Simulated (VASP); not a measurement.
# LaTe in VASP: a series of runs

LaTe is run at these levels: PBEsol; tasks: single point, relaxation of the atoms.

Everything below comes from runs of VASP 6.6.1. Logs are shortened: lines on timing, memory, paths and dates and some standing lists are left out, and cuts for length are marked.

## Step 1: The cell of the first run

The cell holds a slab with vacuum, 4 atoms: a = 3.936 Å, b = 3.936 Å, c = 35.608 Å, α = 90.00°, β = 90.00°, γ = 90.00°.

## Step 2: Single point, PBEsol

Input file INCAR:

```
ALGO = Normal
DIPOL = 0.5 0.5 0.252
EDIFF = 1E-6
ENCUT = 400
GGA = PS
GGA_COMPAT = F
IDIPOL = 3
ISIF = 2
ISMEAR = -1
LASPH = T
LCHARG = T
LDIPOL = T
LELF = T
LMAXMIX = 6
LREAL = F
LVACPOTAV = T
LVHAR = T
LWAVE = F
NBANDS = 25
NELM = 200
NELMDL = -8
PREC = Accurate
SIGMA = 0.1
```

Input file KPOINTS:

```
k-points
0
Gamma
  4 4 1
```

Input file POSCAR:

```
LaTe
1.0
    3.9360920000      0.0000000000      0.0000000000
    0.0000000000      3.9360920000      0.0000000000
    0.0000000000      0.0000000000     35.6082760000
La Te
2 2
Direct
    0.0000000000      0.0000000000      0.1685001543
    0.0000000000      0.0000000000      0.2866901004
    0.5000000000      0.5000000000      0.2237694967
    0.5000000000      0.5000000000      0.3292330183
```

Potentials or basis: VASP PAW PBE potentials, release 64 (La, Te).

Launch:

```sh
$ cat potpaw_PBE.64/La/POTCAR potpaw_PBE.64/Te/POTCAR > POTCAR
$ mpirun -np 1 vasp_std > vasp.out
```

OUTCAR:

```text
EDIFF = 1E-6
   ENCUT = 400
   GGA = PS
   ISIF = 2
   ISMEAR = -1
   LASPH = T
   LREAL = F
   NELM = 200
   NELMDL = -8
   PREC = Accurate

 ion  position               nearest neighbor table
   1  0.000  0.000  0.169-   3 3.41   3 3.41   3 3.41   3 3.41
   2  0.000  0.000  0.287-   4 3.17   4 3.17   4 3.17   4 3.17   3 3.57   3 3.57   3 3.57   3 3.57

   3  0.500  0.500  0.224-   1 3.41   1 3.41   1 3.41   1 3.41   2 3.57   2 3.57   2 3.57   2 3.57

   4  0.500  0.500  0.329-   2 3.17   2 3.17   2 3.17   2 3.17

  LATTYP: Found a simple tetragonal cell.
 ALAT       =     3.9360920000
 C/A-ratio  =     9.0466066342

  Lattice vectors:

 A1 = (   3.9360920000,   0.0000000000,   0.0000000000)
 A2 = (   0.0000000000,   3.9360920000,   0.0000000000)
 A3 = (   0.0000000000,   0.0000000000,  35.6082760000)

Analysis of symmetry for initial positions (statically):
=====================================================================
 Subroutine PRICEL returns:
 Original cell was already a primitive cell.

 Routine SETGRP: Setting up the symmetry group for a
 simple tetragonal supercell.

 Subroutine GETGRP returns: Found  8 space group operations
 (whereof  8 operations were pure point group operations)
 out of a pool of 16 trial point group operations.

The static configuration has the point symmetry C_4v.

Analysis of symmetry for dynamics (positions and initial velocities):
=====================================================================
 Subroutine PRICEL returns:
 Original cell was already a primitive cell.

 Routine SETGRP: Setting up the symmetry group for a
 simple tetragonal supercell.

 Subroutine GETGRP returns: Found  8 space group operations
 (whereof  8 operations were pure point group operations)
 out of a pool of 16 trial point group operations.

The dynamic configuration has the point symmetry C_4v.

 Subroutine INISYM returns: Found  8 space group operations
 (whereof  8 operations are pure point group operations),
 and found     1 'primitive' translations

----------------------------------------------------------------------------------------

                                     Primitive cell

  volume of cell :     551.6726

  direct lattice vectors                    reciprocal lattice vectors
     3.936092000  0.000000000  0.000000000     0.254059102  0.000000000  0.000000000
     0.000000000  3.936092000  0.000000000     0.000000000  0.254059102  0.000000000
     0.000000000  0.000000000 35.608276000     0.000000000  0.000000000  0.028083359

  length of vectors
     3.936092000  3.936092000 35.608276000     0.254059102  0.254059102  0.028083359

  position of ions in fractional coordinates (direct lattice)
     0.000000000  0.000000000  0.168500154
     0.000000000  0.000000000  0.286690100
     0.500000000  0.500000000  0.223769497
     0.500000000  0.500000000  0.329233018

  ion indices of the primitive-cell ions
   primitive index   ion index
                 1           1
                 2           2
                 3           3
                 4           4

----------------------------------------------------------------------------------------

 KPOINTS: k-points

Automatic generation of k-mesh.
 Grid dimensions read from file:
 generate k-points for:    4    4    1

 Generating k-lattice:

  Cartesian coordinates                     Fractional coordinates (reciprocal lattice)
     0.063514776  0.000000000  0.000000000     0.250000000  0.000000000  0.000000000
     0.000000000  0.063514776  0.000000000     0.000000000  0.250000000  0.000000000
     0.000000000  0.000000000  0.028083359     0.000000000  0.000000000  1.000000000

  Length of vectors
     0.063514776  0.063514776  0.028083359

  Shift w.r.t. Gamma in fractional coordinates (k-lattice)
     0.000000000  0.000000000  0.000000000

 Subroutine IBZKPT returns following result:
 ===========================================

 Found      6 irreducible k-points:

 Following reciprocal coordinates:
            Coordinates               Weight
  0.000000  0.000000  0.000000      1.000000
  0.250000  0.000000  0.000000      4.000000
  0.500000  0.000000  0.000000      2.000000
  0.250000  0.250000  0.000000      4.000000
  0.500000  0.250000  0.000000      4.000000
  0.500000  0.500000  0.000000      1.000000
   k-points           NKPTS =      6   k-points in BZ     NKDIM =      6   number of bands    NBANDS=     25
   number of dos      NEDOS =    301   number of ions     NIONS =      4
   total plane-waves  NPLWV = 188160
   dimension x,y,z NGX =    28 NGY =   28 NGZ =  240
   dimension x,y,z NGXF=    56 NGYF=   56 NGZF=  480
   ions per type =               2   2
   NGX,Y,Z   is equivalent  to a cutoff of  11.83, 11.83, 11.20 a.u.
   NGXF,Y,Z  is equivalent  to a cutoff of  23.65, 23.65, 22.41 a.u.
 SYSTEM =  unknown system
   PREC   = accura    normal or accurate (medium, high low for compatibility)
   ISTART =      0    job   : 0-new  1-cont  2-samecut
   ICHARG =      2    charge: 1-file 2-atom 10-const
   ISPIN  =      1    spin polarized calculation?
   LNONCOLLINEAR =      F non collinear calculations
   LSORBIT =      F    spin-orbit coupling
   LASPH  =      T    aspherical Exc in radial PAW
   ENCUT  =  400.0 eV  29.40 Ry    5.42 a.u.   6.42  6.42 58.07*2*pi/ulx,y,z
   NELM   =    200;   NELMIN=  2; NELMDL= -8     # of ELM steps
   EDIFF  = 0.1E-05   stopping-criterion for ELM
   LREAL  =      F    real-space projection
   EDIFFG = 0.1E-04   stopping-criterion for IOM
   NSW    =      0    number of steps for IOM
   IBRION =     -1    ionic relax: 0-MD 1-quasi-New 2-CG
   NFREE  =      0    steps in history (QN), initial steepest desc. (CG)
   ISIF   =      2    stress and relaxation
   ISYM   =      2    0-nonsym 1-usesym 2-fastsym
   POTIM  = 0.5000    time-step for ionic-motion
   TEBEG  =    0.0;   TEEND  =   0.0 temperature during run
   PSTRESS=    0.0 pullay stress
   NELECT =      34.0000    total number of electrons
   NUPDOWN=      -1.0000    fix difference up-down
   EMIN   =  10.00;   EMAX   =-10.00  energy-range for DOS
   EFERMI =   0.00;   METHOD = LEGACY
   ISMEAR =    -1;   SIGMA  =   0.10  broadening in eV -4-tet -1-fermi 0-gaus
   EFERMI_NEDOS =   21; number of points for ismear=-14 and -15
   IALGO  =     38    algorithm
   IMIX   =      4    mixing-type and parameters
     AMIX     =   0.40;   BMIX     =  1.00
     AMIX_MAG =   1.60;   BMIX_MAG =  1.00
  volume/ion in A,a.u.               =     137.92       930.72
  Fermi-wavevector in a.u.,A,eV,Ry     =   0.646657  1.222005  5.689484  0.418165
  Thomas-Fermi vector in A             =   1.714711
   LORBIT       =      0    0 simple, 1 ext, 2 COOP (PROOUT), +10 PAW based schemes
   GGA     = PS    functional components
   LHFCALC =     F    Hartree Fock is set to
   AEXX    =    0.0000 exact exchange contribution
   IVDW    =     0    specifies the selected vdW correction
   LEPSILON=     F    determine dielectric tensor
   LRPA    =     F    only Hartree local field effects (RPA)
 non-spin polarized calculation
  energy-cutoff  :      400.00
  volume of cell :      551.67
 maximum number of plane-waves:     10093
 NGX is ok and might be reduce to    28
   NGX = 13   NGY = 13   NGZ =117

 number of electron      33.9999997 magnetization

 dipolmoment           0.000000      0.000000      0.122208 electrons x Angstroem

 Free energy of the ion-electron system (eV)
  ---------------------------------------------------
  ext. energy  EPLUGINS =         0.00000000
  ---------------------------------------------------
  free energy    TOTEN  =       -21.42229127 eV

  energy without entropy =      -21.28686280  energy(sigma->0) =      -21.35457704

 E-fermi :  -1.2801     XC(G=0):  -2.8261

 val. band max:       -1.2887290963   @ k =   0.2500   0.0000   0.0000
 cond. band min:      -1.2494595512   @ k =   0.5000   0.0000   0.0000
 fundamental gap:      0.0392695451
 Fermi energy:        -1.2800848497

 k-point     1 :       0.0000    0.0000    0.0000
  band No.  band energies     occupation
      1     -34.9947      2.00000
      2     -34.3078      2.00000
      3     -18.8152      2.00000
      4     -18.3775      2.00000
      5     -18.3775      2.00000
      6     -18.2174      2.00000
[... 17 lines left out ...]
     24      -0.2283      0.00005
     25      -0.1058      0.00002

 k-point     2 :       0.2500    0.0000    0.0000
  band No.  band energies     occupation
      1     -34.9765      2.00000
      2     -34.2868      2.00000
      3     -18.7708      2.00000
      4     -18.6445      2.00000
      5     -18.3531      2.00000
      6     -18.1981      2.00000
[... 17 lines left out ...]
     24      -0.1787      0.00003
     25      -0.0052      0.00001

 k-point     3 :       0.5000    0.0000    0.0000
  band No.  band energies     occupation
      1     -34.9582      2.00000
      2     -34.2656      2.00000
      3     -18.9081      2.00000
      4     -18.7101      2.00000
      5     -18.4923      2.00000
      6     -18.3284      2.00000
[... 17 lines left out ...]
     24      -0.1195      0.00002
     25      -0.1190      0.00002

 k-point     4 :       0.2500    0.2500    0.0000
  band No.  band energies     occupation
      1     -34.9587      2.00000
      2     -34.2665      2.00000
      3     -18.7292      2.00000
      4     -18.6208      2.00000
      5     -18.5948      2.00000
      6     -18.1595      2.00000
[... 17 lines left out ...]
     24      -0.1479      0.00002
     25      -0.1103      0.00002

 k-point     5 :       0.5000    0.2500    0.0000
  band No.  band energies     occupation
      1     -34.9407      2.00000
      2     -34.2461      2.00000
      3     -18.8548      2.00000
      4     -18.6787      2.00000
      5     -18.5703      2.00000
      6     -18.3903      2.00000
[... 17 lines left out ...]
     24      -0.1065      0.00002
     25      -0.0864      0.00001

 k-point     6 :       0.5000    0.5000    0.0000
  band No.  band energies     occupation
      1     -34.9231      2.00000
      2     -34.2265      2.00000
      3     -18.8007      2.00000
      4     -18.8007      2.00000
      5     -18.6447      2.00000
      6     -18.2818      2.00000
[... 17 lines left out ...]
     24       0.0368      0.00000
     25       0.0369      0.00000

------------------------ aborting loop because EDIFF is reached ----------------------------------------

  FORCE on cell =-STRESS in cart. coord.  units (eV):
  Direction    XX          YY          ZZ          XY          YZ          ZX
  --------------------------------------------------------------------------------------
  -------------------------------------------------------------------------------------
  Total       -1.3076074     -1.3076074     -1.6445736      0.0000000      0.0000000      0.0000000
  in kB       -3.7975764     -3.7975764     -4.7761996      0.0000000      0.0000000      0.0000000
  external PRESSURE =      -4.1237841 kB  Pullay stress =       0.0000000 kB

 VOLUME and BASIS-vectors are now :
 -----------------------------------------------------------------------------
  energy-cutoff  :      400.00
  volume of cell :      551.67
      direct lattice vectors                 reciprocal lattice vectors
     3.936092000  0.000000000  0.000000000     0.254059102  0.000000000  0.000000000
     0.000000000  3.936092000  0.000000000     0.000000000  0.254059102  0.000000000
     0.000000000  0.000000000 35.608276000     0.000000000  0.000000000  0.028083359

 POSITION                                       TOTAL-FORCE (eV/Angst)
 -----------------------------------------------------------------------------------
      0.00000      0.00000      6.00000         0.000000      0.000000      0.839013
      0.00000      0.00000     10.20854         0.000000      0.000000     -0.003267
      1.96805      1.96805      7.96805         0.000000      0.000000     -0.840321
      1.96805      1.96805     11.72342         0.000000     -0.000000      0.004575
 -----------------------------------------------------------------------------------
    total drift:                               -0.000000      0.000000      0.001759

  FREE ENERGIE OF THE ION-ELECTRON SYSTEM (eV)
  ---------------------------------------------------
  free  energy   TOTEN  =       -21.4222912750 eV

  energy  without entropy=      -21.2868628047  energy(sigma->0) =      -21.35457704

 vacuum level on the upper side and lower side of the slab         3.657         2.228
```

Run time: 2.8 min. Hardware: 1 thread of AMD EPYC 7R13 (Zen 3), shared host; peak memory 0.44 GiB.

Results:

| Property | Result |
| --- | --- |
| Free energy | -21.4223 eV |
| Largest force | 0.840 eV/Å |
| Band gap on the k mesh | zero (bands 17 and 18 overlap by 0.90 eV) |

Forces on the atoms (eV/Å):
```
La   0.000  0.000  0.839
La   0.000  0.000 -0.003
Te   0.000  0.000 -0.840
Te   0.000  0.000  0.005
```

Caveat: the k points lie up to 0.40 Å⁻¹ apart, too coarse for converged energies and pressures of a metal; the PAW data sets were made with another functional, which shifts forces and pressure a little; spin-orbit coupling is left out, which moves the levels of the heavy elements.

## Step 3: Relaxation of the atoms, PBEsol

This run uses another cell than the first one.

Input file INCAR:

```
SYSTEM = LaTe
  ALGO = Normal
  DIPOL = 0.5 0.5 0.500
  EDIFF = 1E-7
  EDIFFG = -0.03
  ENCUT = 450
  GGA = PS
  GGA_COMPAT = .FALSE.
  IBRION = 2
  IDIPOL = 3
  ISIF = 2
  ISMEAR = -1
  LASPH = .TRUE.
  LCHARG = .FALSE.
  LDIPOL = .TRUE.
  LMAXMIX = 6
  LREAL = .FALSE.
  LWAVE = .FALSE.
  NELM = 200
  NELMDL = -8
  NELMIN = 4
  NSW = 50
  PREC = Accurate
  SIGMA = 0.1
```

Input file KPOINTS:

```
k-points
0
G
  4 4 1
  0 0 0
```

Input file POSCAR:

```
LaTe
1.0
    3.9360920000      0.0000000000      0.0000000000
    0.0000000000      3.9360920000      0.0000000000
    0.0000000000      0.0000000000     17.9041380000
La Te
2 2
Selective dynamics
Direct
    0.0000000000      0.0000000000      0.3351180604  F F F
    0.0000000000      0.0000000000      0.5549606465  T T T
    0.5000000000      0.5000000000      0.4450393535  F F F
    0.5000000000      0.5000000000      0.6648819396  T T T
```

Potentials or basis: VASP PAW PBE potentials, release 64 (La, Te).

Launch:

```sh
$ cat potpaw_PBE.64/La/POTCAR potpaw_PBE.64/Te/POTCAR > POTCAR
$ mpirun -np 1 vasp_std > vasp.out
```

Wall time 4.7 min (1 thread of AMD EPYC 7R13 (Zen 3), shared host); peak memory 0.3 GiB.

Results (log left out):

* Free energy: -21.4223 eV
* Energy gained by relaxing: 101.9 meV/atom
* Ionic steps: 7
* Band gap on the k mesh: zero (bands 17 and 18 overlap by 0.90 eV)

Step by step:
```
step  energy change (eV)  largest force on free atoms (eV/Å)  pressure (GPa)
   1              0.0000                              1.4114           -1.89
   2             -0.1594                              1.3736           -1.64
   3             -0.4032                              0.2189           -0.63
   4             -0.4069                              0.0848           -0.80
   5             -0.4072                              0.0344           -0.77
   6             -0.4073                              0.0308           -0.77
   7             -0.4076                              0.0197           -0.79
```

Final structure:
```yaml
crystal:
  lattice:
    - [3.93609, 0.00000, 0.00000]
    - [0.00000, 3.93609, 0.00000]
    - [0.00000, 0.00000, 17.90414]
  atoms:
    - { symbol: La, position: [0.00000, 0.00000, 0.33512] }
    - { symbol: La, position: [0.00000, 0.00000, 0.56943] }
    - { symbol: Te, position: [0.50000, 0.50000, 0.44504] }
    - { symbol: Te, position: [0.50000, 0.50000, 0.65400] }
```

Levels at points of the mesh, in eV from the Fermi level:
```tsv
k point	band 14	band 15	band 16	band 17	band 18	band 19	band 20	band 21
(0.00, 0.00, 0.00)	-1.81	-0.96	-0.83	-0.83	-0.63	-0.32	0.27	0.88
(0.50, 0.00, 0.00)	-1.80	-1.24	-1.04	-0.45	0.03	0.19	0.92	0.96
(0.50, 0.50, 0.00)	-2.97	-2.97	-1.49	0.09	0.64	0.88	0.88	1.04
```

Caveat: the k points lie up to 0.40 Å⁻¹ apart, too coarse for converged energies and pressures of a metal; the PAW data sets were made with another functional, which shifts forces and pressure a little; spin-orbit coupling is left out, which moves the levels of the heavy elements.

The gap in the log of VASP goes by the Fermi energy; the results here count the filled bands.